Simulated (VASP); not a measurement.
# MoPt2 (Immm) in VASP: single point with r2SCAN

Aim: the single point of MoPt2 with r2SCAN.

Program: VASP 6.6.1. These are calculated values, not measurements. Logs are shortened: lines on timing, memory, paths and dates and some standing lists are left out, and cuts for length are marked.

### Step 1. The cell of the first run

Symmetry: Immm, No. 71, orthorhombic system. The conventional cell has a = 2.763 Å, b = 3.952 Å, c = 8.309 Å, α = 90.00°, β = 90.00°, γ = 90.00°. Mo (site symmetry mmm) has 2 Mo at 2.76 Å and 10 Pt at 2.77 to 2.80 Å within 3.6 Å. Within 3.6 Å of Pt (site symmetry mm2) lie 7 Pt at 2.71 to 2.81 Å and 5 Mo at 2.77 to 2.80 Å.

### Step 2. Single point, r2SCAN

POSCAR reads:

```
MoPt2
1.0
   -1.3813133926      1.9757707037      4.1546591810
    1.3813133926     -1.9757707037      4.1546591810
    1.3813133926      1.9757707037     -4.1546591810
Mo Pt
1 2
Direct
    0.0000000000      0.0000000000      0.0000000000
    0.3367541054      0.3367541054      0.0000000000
    0.6632458946      0.6632458946      0.0000000000
```

INCAR.step1 reads:

```
ALGO = Normal
EDIFF = 1E-4
ENCUT = 520
GGA = PE
ISMEAR = 0
LASPH = True
LCHARG = False
LREAL = False
LWAVE = True
NBANDS = 24
NELM = 60
PREC = Accurate
SIGMA = 0.1
```

INCAR.step2 reads:

```
ALGO = Normal
EDIFF = 1E-6
ENCUT = 520
ISIF = 2
ISMEAR = 0
ISTART = 1
LASPH = True
LCHARG = False
LMIXTAU = True
LREAL = False
LWAVE = False
METAGGA = R2SCAN
NBANDS = 24
NELM = 60
PREC = Accurate
SIGMA = 0.1
```

KPOINTS reads:

```
k-points
0
Gamma
  8 8 8
```

Potentials or basis: VASP PAW PBE potentials, release 64 (Mo_sv, Pt).

Started as:

```
> cat potpaw_PBE.64/Mo_sv/POTCAR potpaw_PBE.64/Pt/POTCAR > POTCAR
> cp INCAR.step1 INCAR
> mpirun -np 1 vasp_std > vasp.out
> cp INCAR.step2 INCAR
> mpirun -np 1 vasp_std > vasp.out
```

OUTCAR:

```text
EDIFF = 1E-6
   ENCUT = 520
   ISIF = 2
   ISMEAR = 0
   ISTART = 1
   LASPH = True
   LREAL = False
   METAGGA = R2SCAN
   NELM = 60
   PREC = Accurate

 ion  position               nearest neighbor table
   1  0.000  0.000  0.000-   3 2.77   3 2.77   3 2.77   2 2.77   3 2.77   2 2.77   2 2.77   2 2.77
                             2 2.80   3 2.80
   2  0.337  0.337  0.000-   3 2.71   1 2.77   1 2.77   1 2.77   1 2.77   1 2.80   3 2.81   3 2.81
                             3 2.81   3 2.81
   3  0.663  0.663  0.000-   2 2.71   1 2.77   1 2.77   1 2.77   1 2.77   1 2.80   2 2.81   2 2.81
                             2 2.81   2 2.81

  LATTYP: Found a body centered orthorhombic cell.
 ALAT       =     2.7626267852
 B/A-ratio  =     1.4303565826
 C/A-ratio  =     3.0077600082

  Lattice vectors:

 A1 = (  -1.3813133926,   1.9757707037,   4.1546591810)
 A2 = (   1.3813133926,  -1.9757707037,   4.1546591810)
 A3 = (   1.3813133926,   1.9757707037,  -4.1546591810)

Analysis of symmetry for initial positions (statically):
=====================================================================
 Subroutine PRICEL returns:
 Original cell was already a primitive cell.

 Routine SETGRP: Setting up the symmetry group for a
 body centered orthorhombic supercell.

 Subroutine GETGRP returns: Found  8 space group operations
 (whereof  8 operations were pure point group operations)
 out of a pool of  8 trial point group operations.

The static configuration has the point symmetry D_2h.

Analysis of symmetry for dynamics (positions and initial velocities):
=====================================================================
 Subroutine PRICEL returns:
 Original cell was already a primitive cell.

 Routine SETGRP: Setting up the symmetry group for a
 body centered orthorhombic supercell.

 Subroutine GETGRP returns: Found  8 space group operations
 (whereof  8 operations were pure point group operations)
 out of a pool of  8 trial point group operations.

The dynamic configuration has the point symmetry D_2h.

 Subroutine INISYM returns: Found  8 space group operations
 (whereof  8 operations are pure point group operations),
 and found     1 'primitive' translations

----------------------------------------------------------------------------------------

                                     Primitive cell

  volume of cell :      45.3549

  direct lattice vectors                    reciprocal lattice vectors
    -1.381313393  1.975770704  4.154659181     0.000000000  0.253065803  0.120346815
     1.381313393 -1.975770704  4.154659181     0.361974337  0.000000000  0.120346815
     1.381313393  1.975770704 -4.154659181     0.361974337  0.253065803  0.000000000

  length of vectors
     4.803424765  4.803424765  4.803424765     0.280224297  0.381456127  0.441664716

  position of ions in fractional coordinates (direct lattice)
     0.000000000  0.000000000  0.000000000
     0.336754105  0.336754105  0.000000000
     0.663245895  0.663245895  0.000000000

  ion indices of the primitive-cell ions
   primitive index   ion index
                 1           1
                 2           2
                 3           3

----------------------------------------------------------------------------------------

 KPOINTS: k-points

Automatic generation of k-mesh.
 Grid dimensions read from file:
 generate k-points for:    8    8    8

 Generating k-lattice:

  Cartesian coordinates                     Fractional coordinates (reciprocal lattice)
     0.000000000  0.031633225  0.015043352     0.125000000 -0.000000000  0.000000000
     0.045246792  0.000000000  0.015043352     0.000000000  0.125000000 -0.000000000
     0.045246792  0.031633225  0.000000000     0.000000000 -0.000000000  0.125000000

  Length of vectors
     0.035028037  0.047682016  0.055208090

  Shift w.r.t. Gamma in fractional coordinates (k-lattice)
     0.000000000  0.000000000  0.000000000

 Subroutine IBZKPT returns following result:
 ===========================================

 Found     95 irreducible k-points:

 Following reciprocal coordinates:
            Coordinates               Weight
  0.000000  0.000000  0.000000      1.000000
  0.125000 -0.000000  0.000000      4.000000
  0.250000 -0.000000  0.000000      4.000000
  0.375000 -0.000000  0.000000      4.000000
  0.500000 -0.000000  0.000000      2.000000
 -0.000000  0.125000  0.000000      4.000000
[... 16 lines left out ...]
  0.125000  0.375000  0.000000      8.000000
  0.250000  0.375000  0.000000      8.000000
 [... further k-points ...]
   k-points           NKPTS =     95   k-points in BZ     NKDIM =     95   number of bands    NBANDS=     24
   number of dos      NEDOS =    301   number of ions     NIONS =      3
   total plane-waves  NPLWV =  46656
   dimension x,y,z NGX =    36 NGY =   36 NGZ =   36
   dimension x,y,z NGXF=    72 NGYF=   72 NGZF=   72
   ions per type =               1   2
   NGX,Y,Z   is equivalent  to a cutoff of  12.46, 12.46, 12.46 a.u.
   NGXF,Y,Z  is equivalent  to a cutoff of  24.92, 24.92, 24.92 a.u.
 SYSTEM =  unknown system
   PREC   = accura    normal or accurate (medium, high low for compatibility)
   ISTART =      1    job   : 0-new  1-cont  2-samecut
   ICHARG =      0    charge: 1-file 2-atom 10-const
   ISPIN  =      1    spin polarized calculation?
   LNONCOLLINEAR =      F non collinear calculations
   LSORBIT =      F    spin-orbit coupling
   LASPH  =      T    aspherical Exc in radial PAW
   ENCUT  =  520.0 eV  38.22 Ry    6.18 a.u.   8.93  8.93  8.93*2*pi/ulx,y,z
   NELM   =     60;   NELMIN=  2; NELMDL=  0     # of ELM steps
   EDIFF  = 0.1E-05   stopping-criterion for ELM
   LREAL  =      F    real-space projection
   EDIFFG = 0.1E-04   stopping-criterion for IOM
   NSW    =      0    number of steps for IOM
   IBRION =     -1    ionic relax: 0-MD 1-quasi-New 2-CG
   NFREE  =      0    steps in history (QN), initial steepest desc. (CG)
   ISIF   =      2    stress and relaxation
   ISYM   =      2    0-nonsym 1-usesym 2-fastsym
   POTIM  = 0.5000    time-step for ionic-motion
   TEBEG  =    0.0;   TEEND  =   0.0 temperature during run
   PSTRESS=    0.0 pullay stress
   NELECT =      34.0000    total number of electrons
   NUPDOWN=      -1.0000    fix difference up-down
   EMIN   =  10.00;   EMAX   =-10.00  energy-range for DOS
   EFERMI =   0.00;   METHOD = LEGACY
   ISMEAR =     0;   SIGMA  =   0.10  broadening in eV -4-tet -1-fermi 0-gaus
   EFERMI_NEDOS =   21; number of points for ismear=-14 and -15
   IALGO  =     38    algorithm
   IMIX   =      4    mixing-type and parameters
     AMIX     =   0.40;   BMIX     =  1.00
     AMIX_MAG =   1.60;   BMIX_MAG =  1.00
  volume/ion in A,a.u.               =      15.12       102.02
  Fermi-wavevector in a.u.,A,eV,Ry     =   1.487167  2.810338 30.091540  2.211666
  Thomas-Fermi vector in A             =   2.600362
   LORBIT       =      0    0 simple, 1 ext, 2 COOP (PROOUT), +10 PAW based schemes
   METAGGA = R2SCAN    functional components
   LHFCALC =     F    Hartree Fock is set to
   AEXX    =    0.0000 exact exchange contribution
   IVDW    =     0    specifies the selected vdW correction
   LEPSILON=     F    determine dielectric tensor
   LRPA    =     F    only Hartree local field effects (RPA)
 non-spin polarized calculation
 Gauss-broadening in eV      SIGMA  =   0.10
  energy-cutoff  :      520.00
  volume of cell :       45.35
 maximum number of plane-waves:      1237
   NGX = 17   NGY = 17   NGZ = 17

 number of electron      34.0000000 magnetization

 Free energy of the ion-electron system (eV)
  ---------------------------------------------------
  ext. energy  EPLUGINS =         0.00000000
  ---------------------------------------------------
  free energy    TOTEN  =      -130.24752954 eV

  energy without entropy =     -130.23822117  energy(sigma->0) =     -130.24287535

 E-fermi :  12.0288     XC(G=0): -14.7282

 val. band max:       12.0200215707   @ k =   0.5000   0.2500   0.0000
 cond. band min:      12.0308110870   @ k =  -0.3750   0.3750   0.3750
 fundamental gap:      0.0107895163
 Fermi energy:        12.0288489803

 k-point     1 :       0.0000    0.0000    0.0000
  band No.  band energies     occupation
      1     -51.4773      2.00000
      2     -24.8850      2.00000
      3     -24.8363      2.00000
      4     -24.2474      2.00000
      5       1.8701      2.00000
      6       5.5760      2.00000
[... 16 lines left out ...]
     23      21.7278      0.00000
     24      22.0283      0.00000

 k-point     2 :       0.1250   -0.0000    0.0000
  band No.  band energies     occupation
      1     -51.4771      2.00000
      2     -24.8844      2.00000
      3     -24.8401      2.00000
      4     -24.2474      2.00000
      5       2.1313      2.00000
      6       5.4834      2.00000
[... 16 lines left out ...]
     23      19.1641      0.00000
     24      21.0207      0.00000

 k-point     3 :       0.2500   -0.0000    0.0000
  band No.  band energies     occupation
      1     -51.4764      2.00000
      2     -24.8832      2.00000
      3     -24.8492      2.00000
      4     -24.2475      2.00000
      5       2.8518      2.00000
      6       5.1859      2.00000
[... 16 lines left out ...]
     23      19.1552      0.00000
     24      21.4125      0.00000

 k-point     4 :       0.3750   -0.0000    0.0000
  band No.  band energies     occupation
      1     -51.4757      2.00000
      2     -24.8824      2.00000
      3     -24.8576      2.00000
      4     -24.2476      2.00000
      5       3.7911      2.00000
      6       4.7060      2.00000
[... 16 lines left out ...]
     23      19.6222      0.00000
     24      23.4451      0.00000

 k-point     5 :       0.5000   -0.0000    0.0000
  band No.  band energies     occupation
      1     -51.4754      2.00000
      2     -24.8822      2.00000
      3     -24.8609      2.00000
      4     -24.2477      2.00000
      5       4.3373      2.00000
      6       4.4654      2.00000
[... 16 lines left out ...]
     23      19.7796      0.00000
     24      25.2020      0.00000

 k-point     6 :      -0.0000    0.1250    0.0000
  band No.  band energies     occupation
      1     -51.4618      2.00000
      2     -24.8701      2.00000
      3     -24.8216      2.00000
      4     -24.3856      2.00000
      5       2.3644      2.00000
      6       5.9221      2.00000
[... 16 lines left out ...]
     23      21.0501      0.00000
     24      22.1914      0.00000
[... 379 lines left out ...]
 k-point    21 :      -0.1250    0.2500    0.0000
  band No.  band energies     occupation
      1     -51.4240      2.00000
      2     -24.8330      2.00000
      3     -24.7893      2.00000
      4     -24.7101      2.00000
      5       3.6650      2.00000
      6       5.9421      2.00000
[... 16 lines left out ...]
     23      20.6799      0.00000
     24      21.3886      0.00000

 k-point    22 :      -0.0000    0.3750    0.0000
  band No.  band energies     occupation
      1     -51.3860      2.00000
      2     -25.0238      2.00000
      3     -24.7970      2.00000
      4     -24.7503      2.00000
      5       4.9242      2.00000
      6       5.3041      2.00000
[... 16 lines left out ...]
     23      21.2015      0.00000
     24      22.5198      0.00000

 k-point    23 :       0.1250    0.3750    0.0000
  band No.  band energies     occupation
      1     -51.3859      2.00000
      2     -25.0230      2.00000
      3     -24.7980      2.00000
      4     -24.7525      2.00000
      5       4.9901      2.00000
      6       5.2943      2.00000
[... 16 lines left out ...]
     23      19.9555      0.00000
     24      22.5337      0.00000

 k-point    24 :       0.2500    0.3750    0.0000
  band No.  band energies     occupation
      1     -51.3857      2.00000
      2     -25.0213      2.00000
      3     -24.7991      2.00000
      4     -24.7582      2.00000
      5       5.3681      2.00000
      6       5.4230      2.00000
[... 16 lines left out ...]
     23      18.8830      0.00000
     24      21.9200      0.00000

 [... further k-points ...]

------------------------ aborting loop because EDIFF is reached ----------------------------------------

  FORCE on cell =-STRESS in cart. coord.  units (eV):
  Direction    XX          YY          ZZ          XY          YZ          ZX
  --------------------------------------------------------------------------------------
  -------------------------------------------------------------------------------------
  Total        0.1870743      0.1964628      0.2429827      0.0000000      0.0000000      0.0000000
  in kB        6.6084630      6.9401179      8.5834489      0.0000000      0.0000000      0.0000000
  external PRESSURE =       7.3773433 kB  Pullay stress =       0.0000000 kB

 VOLUME and BASIS-vectors are now :
 -----------------------------------------------------------------------------
  energy-cutoff  :      520.00
  volume of cell :       45.35
      direct lattice vectors                 reciprocal lattice vectors
    -1.381313393  1.975770704  4.154659181     0.000000000  0.253065803  0.120346815
     1.381313393 -1.975770704  4.154659181     0.361974337  0.000000000  0.120346815
     1.381313393  1.975770704 -4.154659181     0.361974337  0.253065803  0.000000000

 POSITION                                       TOTAL-FORCE (eV/Angst)
 -----------------------------------------------------------------------------------
      0.00000      0.00000      0.00000         0.000000      0.000000      0.000000
      0.00000      0.00000      2.79820        -0.000000      0.000000     -0.004835
      0.00000      0.00000      5.51112         0.000000     -0.000000      0.004835
 -----------------------------------------------------------------------------------
    total drift:                               -0.000000     -0.000000      0.000000

  FREE ENERGIE OF THE ION-ELECTRON SYSTEM (eV)
  ---------------------------------------------------
  free  energy   TOTEN  =      -130.2475295360 eV

  energy  without entropy=     -130.2382211657  energy(sigma->0) =     -130.24287535
```

Wall time 14 min (1 thread of Intel Xeon 8259CL, shared host); peak memory 0.28 GiB.

Results:

```yaml
Free_energy: -130.2475 eV
Pressure: 0.7 GPa
Largest_force: 0.005 eV/Å
Band_gap_on_the_k_mesh: zero (bands 17 and 18 overlap by 2.14 eV)
```

Forces on the atoms (eV/Å):
```
Mo   0.000  0.000  0.000
Pt   0.000  0.000 -0.005
Pt   0.000  0.000  0.005
```

Stress tensor (GPa, compression positive):
```
0.66 0.00 0.00
0.00 0.69 0.00
0.00 0.00 0.86
```

Caveat: the PAW data sets were made with another functional, which shifts forces and pressure a little; spin-orbit coupling is left out, which moves the levels of the heavy elements.
